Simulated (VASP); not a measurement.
**LaB6: molecular dynamics**

What do the atoms of LaB6 do when heated? The start is a cell from a database of measured crystal structures.

Main program and level: VASP 6.6.1; PBE with D3(BJ); plane waves and PAW (La, B).

Report form: the programs' logs are mostly left out.

### Step 1. The starting structure

The structure is cubic, space group Pm-3m (No. 221). The conventional cell has a = 4.157 Å, b = 4.157 Å, c = 4.157 Å, α = 90.00°, β = 90.00°, γ = 90.00°. Nearest to La lie 24 B at 3.05 Å. Nearest to B lie 6 B at 1.64 to 2.51 Å and 4 La at 3.05 Å. Farther neighbours are not listed.

Coordinates:

```
La B
1.0
     4.15700    0.00000    0.00000
     0.00000    4.15700    0.00000
     0.00000    0.00000    4.15700
La B
1 6
Direct
  0.00000 0.00000 0.00000
  0.50000 0.50000 0.80250
  0.50000 0.50000 0.19750
  0.50000 0.80250 0.50000
  0.80250 0.50000 0.50000
  0.50000 0.19750 0.50000
  0.19750 0.50000 0.50000
```

### Step 2. Relax the host

First cell and atoms are relaxed at a raised cutoff, so that later runs start from this functional's own cell.

The input, INCAR:

```
SYSTEM = LaB6
PREC = Accurate
ENCUT = 420
EDIFF = 1E-06
NELM = 120
ISMEAR = 0
SIGMA = 0.1
LREAL = .FALSE.
ALGO = Normal
GGA = PE
IVDW = 12
NBANDS = 21
LASPH = .TRUE.
LORBIT = 11
LWAVE = .FALSE.
LCHARG = .FALSE.
KPAR = 4
IBRION = 2
NSW = 40
ISIF = 3
EDIFFG = -0.02
POTIM = 0.4
```

The input, POSCAR:

```
LaB6
1.0
    4.1570000000      0.0000000000      0.0000000000
    0.0000000000      4.1570000000      0.0000000000
    0.0000000000      0.0000000000      4.1570000000
La B
1 6
Direct
    0.0000000000      0.0000000000      0.0000000000
    0.5000000000      0.5000000000      0.8025000000
    0.5000000000      0.5000000000      0.1975000000
    0.5000000000      0.8025000000      0.5000000000
    0.8025000000      0.5000000000      0.5000000000
    0.5000000000      0.1975000000      0.5000000000
    0.1975000000      0.5000000000      0.5000000000
```

The input, KPOINTS:

```
Automatic mesh
0
Gamma
5 5 5
0 0 0
```

Potentials, in the order of the species: La and B (PBE family, release 64).

Run with:

```sh
mpirun -np 4 vasp_std
```

Run time: 30 s. Hardware: 4 MPI ranks of Intel Xeon Platinum 8488C (Sapphire Rapids), shared host; peak memory 0.71 GiB; 94 s of CPU time.

This run has no spin polarisation. Its electron count is odd, so without a moment it is a metal by construction. The k-mesh is coarse for a metal. Dispersion corrections of this kind ignore metallic screening and tend to overbind metals. The run keeps the 48 symmetry operations of its start, so it cannot find a distortion of lower symmetry.

Step by step:

```tsv
step	energy less that of the first step (eV)	largest force (eV/Å)	pressure (GPa)	volume (Å³)
1	0.0000	0.5827	-4.62	71.84
2	0.0091	1.0060	2.78	69.40
3	-0.0363	0.1439	-1.32	70.66
4	-0.0394	0.0560	0.43	69.91
5	-0.0398	0.0046	-0.01	70.10
```

```tsv
conventional cell, symmetrised	before	after	change
a (Å)	4.157	4.123	-0.8 %
b (Å)	4.157	4.123	-0.8 %
c (Å)	4.157	4.123	-0.8 %
volume (Å³/atom)	10.26	10.01	-2.4 %
```

Final coordinates:

```xyz
7
Lattice="4.1232 0.0000 0.0000 0.0000 4.1232 0.0000 0.0000 0.0000 4.1232" Properties=species:S:1:pos:R:3 pbc="T T T"
La    0.0000    0.0000    0.0000
B     2.0616    2.0616    3.3010
B     2.0616    2.0616    0.8222
B     2.0616    3.3010    2.0616
B     3.3010    2.0616    2.0616
B     2.0616    0.8222    2.0616
B     0.8222    2.0616    2.0616
```

Numbers from this step:

| Item | Value |
| --- | --- |
| electronic cycles | 52 |
| electrons | 29 |
| free energy (TOTEN) | -50.8524 eV |
| energy at zero smearing | -50.8460 eV |
| Fermi energy | 8.693 eV |
| metallic | yes |

The run ended after 5 ionic steps, 0.040 eV below its first step, once forces and stress met EDIFFG = -0.02.

### Step 3. Molecular dynamics

System of this step: LaB6. It takes space group Pm-3m (No. 221, cubic). Conventional cell: a = 4.123 Å, b = 4.123 Å, c = 4.123 Å, α = 90.00°, β = 90.00°, γ = 90.00°. Nearest to La lie 24 B at 3.03 Å. Nearest to B lie 6 B at 1.64 to 2.48 Å and 4 La at 3.03 Å. Farther neighbours are not listed.

Few k-points, a looser threshold and, at fixed cell, a modest cutoff make many steps affordable, at some cost in the accuracy of forces and more in that of pressure. The electronic smearing is set to the highest ionic temperature of the stage, and to no less than 300 K.

The input, INCAR:

```
SYSTEM = LaB6
PREC = Normal
ENCUT = 280
EDIFF = 1E-04
NELM = 120
ISMEAR = -1
SIGMA = 0.0259
LREAL = Auto
ALGO = VeryFast
GGA = PE
IVDW = 12
NBANDS = 80
LASPH = .TRUE.
LWAVE = .FALSE.
LCHARG = .FALSE.
KPAR = 4
IBRION = 0
NSW = 150
POTIM = 1
TEBEG = 100
TEEND = 100
ISYM = 0
ISIF = 2
NELMIN = 4
MAXMIX = 40
NBLOCK = 1
RANDOM_SEED = 402493 0 0
NWRITE = 1
MDALGO = 4
NHC_NCHAINS = 3
NHC_PERIOD = 40
```

The input, POSCAR:

```
LaB6
1.0
   -4.1232173331      4.1232173331      4.1232173331
    4.1232173331     -4.1232173331      4.1232173331
    4.1232173331      4.1232173331     -4.1232173331
La B
4 24
Direct
    0.0000000000      0.0000000000      0.0000000000
    0.5000000000      0.5000000000      0.0000000000
    0.5000000000      0.0000000000      0.5000000000
    0.0000000000      0.5000000000      0.5000000000
    0.6503000299      0.6503000299      0.5000000000
    0.1503000299      0.1503000299      0.5000000000
    0.1503000299      0.6503000299      0.0000000000
    0.6503000299      0.1503000299      0.0000000000
    0.3496999701      0.3496999701      0.5000000000
    0.8496999701      0.8496999701      0.5000000000
    0.8496999701      0.3496999701      0.0000000000
    0.3496999701      0.8496999701      0.0000000000
    0.6503000299      0.5000000000      0.6503000299
    0.1503000299      0.0000000000      0.6503000299
    0.1503000299      0.5000000000      0.1503000299
    0.6503000299      0.0000000000      0.1503000299
    0.5000000000      0.6503000299      0.6503000299
    0.0000000000      0.1503000299      0.6503000299
    0.0000000000      0.6503000299      0.1503000299
    0.5000000000      0.1503000299      0.1503000299
    0.3496999701      0.5000000000      0.3496999701
    0.8496999701      0.0000000000      0.3496999701
    0.8496999701      0.5000000000      0.8496999701
    0.3496999701      0.0000000000      0.8496999701
    0.5000000000      0.3496999701      0.3496999701
    0.0000000000      0.8496999701      0.3496999701
    0.0000000000      0.3496999701      0.8496999701
    0.5000000000      0.8496999701      0.8496999701
```

The input, KPOINTS:

```
Automatic mesh
0
Gamma
2 2 2
0 0 0
```

Run with:

```sh
mpirun -np 4 vasp_std
```

The job ended after 65 min (4 MPI ranks; peak memory 1.4 GiB; 3.5 h of CPU time).

Rows from the run:

```tsv
time (fs)	T (K)	potential (meV/atom)
1.0	100	0.0
11.0	39	7.8
21.0	47	7.2
31.0	65	5.8
41.0	75	5.8
51.0	47	9.9
61.0	66	8.3
71.0	73	8.2
80.0	72	9.4
90.0	71	10.3
100.0	55	13.2
110.0	76	11.7
120.0	112	8.8
130.0	83	13.3
140.0	81	14.4
150.0	117	11.0
```

Mean square displacement at the end: La 0.0025 Å², B 0.0024 Å².

Positions (Å) and forces (eV/Å) at 150.0 fs:

```xyz
28
Lattice="-4.123 4.123 4.123 4.123 -4.123 4.123 4.123 4.123 -4.123" Properties=species:S:1:pos:R:3:forces:R:3 pbc="T T T"
La    4.129   -4.084    4.085   -0.030   -0.177    0.062
La    0.010   -0.004    4.171   -0.073    0.013   -0.377
La    4.117    0.008    4.104    0.033   -0.060   -0.018
La    4.123   -0.044    0.046    0.005    0.181   -0.379
B     2.087    2.018    3.301   -0.278    0.258   -0.964
B     2.008    2.049   -0.845    0.421    0.301    0.067
B     6.196    2.045   -0.826    0.021    0.250   -0.471
B     2.038    6.196   -0.834   -0.333   -0.010   -0.124
B     2.047    2.071    0.816   -0.278   -0.032   -1.072
B     2.090    2.031    4.925   -0.053    0.436   -0.039
B     2.000    6.146    0.788    0.348    0.452    0.967
B     2.100   -2.095    4.923   -0.522    0.491    0.629
B     2.061    3.272    2.057   -0.422    0.783    0.297
B     6.193   -0.806    2.018   -0.215   -0.296    0.346
B     2.079   -0.787    2.028   -0.098   -1.443    0.005
B     2.067   -0.794    6.153   -0.264   -0.685    0.019
B     3.296    2.093    2.016   -0.001   -0.282    0.353
B     3.295    2.092   -2.036   -0.107   -0.129   -0.093
B    -0.837    2.053    6.154   -0.048    0.104   -0.233
B    -0.852    2.066    2.102    0.949   -0.033   -0.624
B     2.106    0.829    1.998   -0.445   -0.061    0.649
B     2.071    0.836    6.140   -0.038   -0.105    0.464
B     2.033    4.928    2.064    0.127    0.167   -0.197
B     6.181    0.829    2.064   -0.382    0.096   -0.288
B     0.807    2.033    2.017    0.128    0.142    0.821
B     0.814    2.079    6.118   -0.080   -0.136    0.441
B     4.928    2.087   -2.048    0.358   -0.015   -0.102
B     4.910    2.099    2.037    1.271   -0.192   -0.154
```

Numbers from this step:

| Property | Result |
| --- | --- |
| electronic cycles | 1676 |
| electrons | 116 |
| mean temperature over the second half | 81.25 K |
| mean potential energy over the second half | -7.171 eV/atom |

Second half of the stage. Table of pair distribution g(r) by r; read off at these points:

```tsv
r (Å)	B-B	B-La	La-La
0.04	0	0	0
0.21	0	0	0
0.47	0	0	0
0.64	0	0	0
0.90	0	0	0
1.07	0	0	0
1.24	0	0	0
1.50	0	0	0
1.67	3.75	0	0
1.76	12.9	0	0
1.84	0.406	0	0
2.10	0	0	0
2.27	0	0	0
2.53	0.684	0	0
2.70	0	0	0
2.87	0	0.363	0
3.13	6.87	4.26	0
3.30	0	0	0
3.47	0	0	0
3.73	0	0	0
3.90	0	0	0
4.07	3.53	0	6.46
4.16	2.58	0	9.56
4.33	0.116	3.60	0
4.50	3.49	2.11	0
4.76	0.725	0	0
4.93	0.07	0	0
5.10	1.10	0	0
5.19	4.59	0	0
5.36	0.009	0	0
5.53	1.94	0	0
5.79	4.00	3.44	10.3
5.96	0.214	0	1.25
```

Beyond half the shortest lattice vector, 3.6 Å, g(r) counts periodic images.

From every step, with the plain mean of all displacements taken off; figures from the saved frames alone differ a little. Table of mean square displacement by time:

```tsv
time (fs)	La (Å²)	B (Å²)
5	0	5.0e-4
10	2.0e-4	0.0013
15	3.0e-4	0.0017
20	6.0e-4	0.0019
25	9.0e-4	0.0017
30	0.0014	0.0014
35	0.0018	0.0011
40	0.0024	0.0012
45	0.0029	0.0016
50	0.0035	0.0018
55	0.0041	0.0016
60	0.0047	0.0015
65	0.0052	0.0014
70	0.0058	0.0011
75	0.0062	0.001
80	0.0066	0.0013
85	0.0069	0.0018
90	0.0071	0.0023
95	0.0072	0.0027
100	0.0072	0.0027
105	0.0071	0.0023
110	0.007	0.0016
115	0.0067	0.001
120	0.0063	0.0011
125	0.0059	0.0018
130	0.0054	0.0025
135	0.0049	0.0029
140	0.0043	0.0028
145	0.0036	0.0023
```

### Step 4. Summary of results

- stage 1 (nhc, 100 to 100 K): mean temperature over the second half 81.3 K

**Reading.** Over the second half of the last stage the temperature averages 81 K, against a target of 100 K at its end. The stage lasts 149 fs, and over its second half the mean square displacements average 0.0061 Å² for La and 0.0020 Å² for B. In the last stage all atoms vibrate about fixed places. The run is short and the cell small, so averages carry sampling noise and a crystal can overheat past its melting point. Pair distances beyond half the cell's width count periodic images.

[Lines on the potential files, build, host, timing and source positions are cut from VASP's logs without a mark.]

[Logs are printed without paths, hosts, clocks, repeated set-up lines and the standing remarks that a program may print on its own settings, such as how far it seeks lower states.]

[Hosts, paths, dates, database ids (printed as entryN), source tags and the programs' standing remarks are cut or masked in the printed files.]

[Runs that stopped without an error message from VASP are left out.]
